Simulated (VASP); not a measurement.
# LiLaO3 (Pm-3m) in VASP: a series of runs, part 2 of 2

VASP 6.6.1.

### Step 4. Optical spectrum, PBEsol (cell strained at random at fixed volume)

INCAR reads:

```
SYSTEM = LiLaO3
  PREC = Low
  ENCUT = 520
  EDIFF = 1E-6
  ISMEAR = 0
  SIGMA = 0.01
  LREAL = .FALSE.
  LASPH = .TRUE.
  NELM = 80
  ALGO = Normal
  ISIF = 2
  LWAVE = .FALSE.
  LCHARG = .FALSE.
  GGA = PS
  LOPTICS = .TRUE.
  NBANDS = 64
  NEDOS = 1000
  CSHIFT = 0.1
```

KPOINTS reads:

```
Automatic mesh
0
G
  7 7 7
  0 0 0
```

POSCAR reads:

```
LiLaO3
1.0
    3.7884120000      0.0062820000     -0.0664880000
    0.0062820000      3.8709190000     -0.0241010000
   -0.0664880000     -0.0241010000      3.8103710000
La O Li
1 3 1
Direct
    0.0000000000      0.0000000000      0.0000000000
    0.0000000000      0.5000000000      0.5000000000
    0.5000000000      0.0000000000      0.5000000000
    0.5000000000      0.5000000000      0.0000000000
    0.5000000000      0.5000000000      0.5000000000
```

Potentials or basis: VASP PAW PBE potentials, release 54 (La, O, Li_sv).

The run is started by

```sh
$ cat potpaw_PBE.54/La/POTCAR potpaw_PBE.54/O/POTCAR potpaw_PBE.54/Li_sv/POTCAR > POTCAR
$ mpirun -np 1 vasp_std > vasp.out
```

OUTCAR:

```text
SYSTEM = LiLaO3
   PREC = Low
   ENCUT = 520
   EDIFF = 1E-6
   ISMEAR = 0
   LREAL = .FALSE.
   LASPH = .TRUE.
   NELM = 80
   ISIF = 2
   GGA = PS

 ion  position               nearest neighbor table
   1  0.000  0.000  0.000-   3 2.64   3 2.64   2 2.70   2 2.70   4 2.70   4 2.70   4 2.71   4 2.71
                             2 2.73   2 2.73   3 2.73   3 2.73
   2  0.000  0.500  0.500-   5 1.89   5 1.89   1 2.70   1 2.70   1 2.73   1 2.73
   3  0.500  0.000  0.500-   5 1.94   5 1.94   1 2.64   1 2.64   1 2.73   1 2.73
[... 1199 lines left out ...]
    99.35092     0.93707     0.93689     0.93701     0.00001     0.00008     0.00029
   100.36471     0.93848     0.93830     0.93842     0.00001     0.00008     0.00028

  frequency dependent IMAGINARY DIELECTRIC FUNCTION (independent particle, no local field effects) current-current
     E(ev)      X         Y         Z        XY        YZ        ZX
  --------------------------------------------------------------------------------------------------------------
     0.00000   311.71801   249.71340   415.52867    -2.23580    -8.76392    31.43069
     1.01378     9.06999     6.02693     9.55801    -0.29788     1.07465     2.38760
     2.02757     0.97735     1.90847     0.91008    -0.03700    -0.01454     0.00847
     3.04135     0.15636     0.13684     0.17581    -0.00748     0.00997     0.02041
     4.05514     0.01094     0.00003     0.00996    -0.00045     0.00113     0.00680
     5.06892     2.40350     1.89776     2.26631     0.03215    -0.05723    -0.13114
[... 92 lines left out ...]
    99.35092    -0.00000     0.00000     0.00000     0.00000     0.00000     0.00000
   100.36471    -0.00000     0.00000     0.00000     0.00000     0.00000     0.00000

  frequency dependent      REAL DIELECTRIC FUNCTION (independent particle, no local field effects) current-current
     E(ev)        X           Y           Z          XY          YZ          ZX
  --------------------------------------------------------------------------------------------------------------
     0.00000   -33.94381   -23.46554   -54.13392     3.09157    -1.84366   -26.50873
     1.01378    -4.30179    -2.88319    -4.67084     0.36864    -0.51880    -2.01307
     2.02757     1.19074     0.87209     1.01181     0.09721    -0.18393    -0.57133
     3.04135     2.96024     2.90289     2.90112     0.05938    -0.07197    -0.26332
     4.05514     4.41313     4.47670     4.39868     0.03204    -0.04726    -0.15770
     5.06892     5.74483     6.08752     5.88019     0.04350    -0.07438    -0.20819
[... 92 lines left out ...]
    99.35092     0.93728     0.93710     0.93723    -0.00001     0.00010     0.00031
   100.36471     0.93868     0.93850     0.93863    -0.00001     0.00010     0.00030
```

OSZICAR:

```text
N       E                     dE             d eps       ncg     rms          rms(c)
DAV:   1     0.210229207564E+03    0.21023E+03   -0.10734E+04 34368   0.758E+02
DAV:   2    -0.179593178548E+02   -0.22819E+03   -0.20441E+03 26760   0.181E+02
DAV:   3    -0.336656979204E+02   -0.15706E+02   -0.14695E+02 27160   0.418E+01
DAV:   4    -0.346435803185E+02   -0.97788E+00   -0.95831E+00 30944   0.896E+00
DAV:   5    -0.346652190384E+02   -0.21639E-01   -0.21620E-01 28240   0.136E+00    0.746E+00
DAV:   6    -0.328609379643E+02    0.18043E+01   -0.94619E-01 32832   0.643E+00    0.385E+00
DAV:   7    -0.330584323428E+02   -0.19749E+00   -0.82516E-01 28088   0.261E+00    0.526E+00
DAV:   8    -0.327679271338E+02    0.29051E+00   -0.22728E-01 27992   0.175E+00    0.161E+00
DAV:   9    -0.327618467419E+02    0.60804E-02   -0.80531E-02 26760   0.100E+00    0.136E+00
DAV:  10    -0.327532702948E+02    0.85764E-02   -0.13232E-02 28368   0.365E-01    0.620E-01
DAV:  11    -0.327510157470E+02    0.22545E-02   -0.48444E-03 32368   0.214E-01    0.157E-01
DAV:  12    -0.327514762871E+02   -0.46054E-03   -0.11478E-03 35216   0.108E-01    0.107E-01
DAV:  13    -0.327517639876E+02   -0.28770E-03   -0.69255E-04 34328   0.624E-02    0.604E-02
DAV:  14    -0.327518882343E+02   -0.12425E-03   -0.43318E-04 33360   0.454E-02    0.339E-02
DAV:  15    -0.327519030947E+02   -0.14860E-04   -0.11362E-04 34880   0.255E-02    0.112E-02
DAV:  16    -0.327519061988E+02   -0.31042E-05   -0.20414E-05 33056   0.986E-03    0.293E-03
DAV:  17    -0.327519063579E+02   -0.15910E-06   -0.12803E-06 26216   0.255E-03
   1 F= -.32751906E+02 E0= -.32751696E+02  d E =-.420509E-03
 imaginary and real dielectric function
```

stdout:

```text
POSCAR found type information on POSCAR LaO Li
 POSCAR found :  3 types and       5 ions
 scaLAPACK will be used
 -----------------------------------------------------------------------------
|                                                                             |
[... 29 lines left out ...]
|     results when the Kramers-Kronig relation is used for systems with       |
|     spin-orbit interactions.                                                |
|     Please increase CSHIFT in the INCAR file.                               |
|                                                                             |
 -----------------------------------------------------------------------------
```

Hardware: 1 thread of Intel Xeon Platinum 8259CL at 2.50GHz (Skylake/Cascade Lake), shared host.

The run converged, but some of its settings lie outside the range that counts as converged (typed here: PREC = Low), so its numbers aren't taken as properties of the crystal.

Results:

| Item | Value |
| --- | --- |
| Free energy | -32.7519 eV |
| Band gap on the k mesh | none (metal or under the smearing width) |

Caveat: spectra need much finer meshes, so this one isn't converged; independent-particle spectra lack excitons; the intraband (Drude) part of a metal's response may be missing.
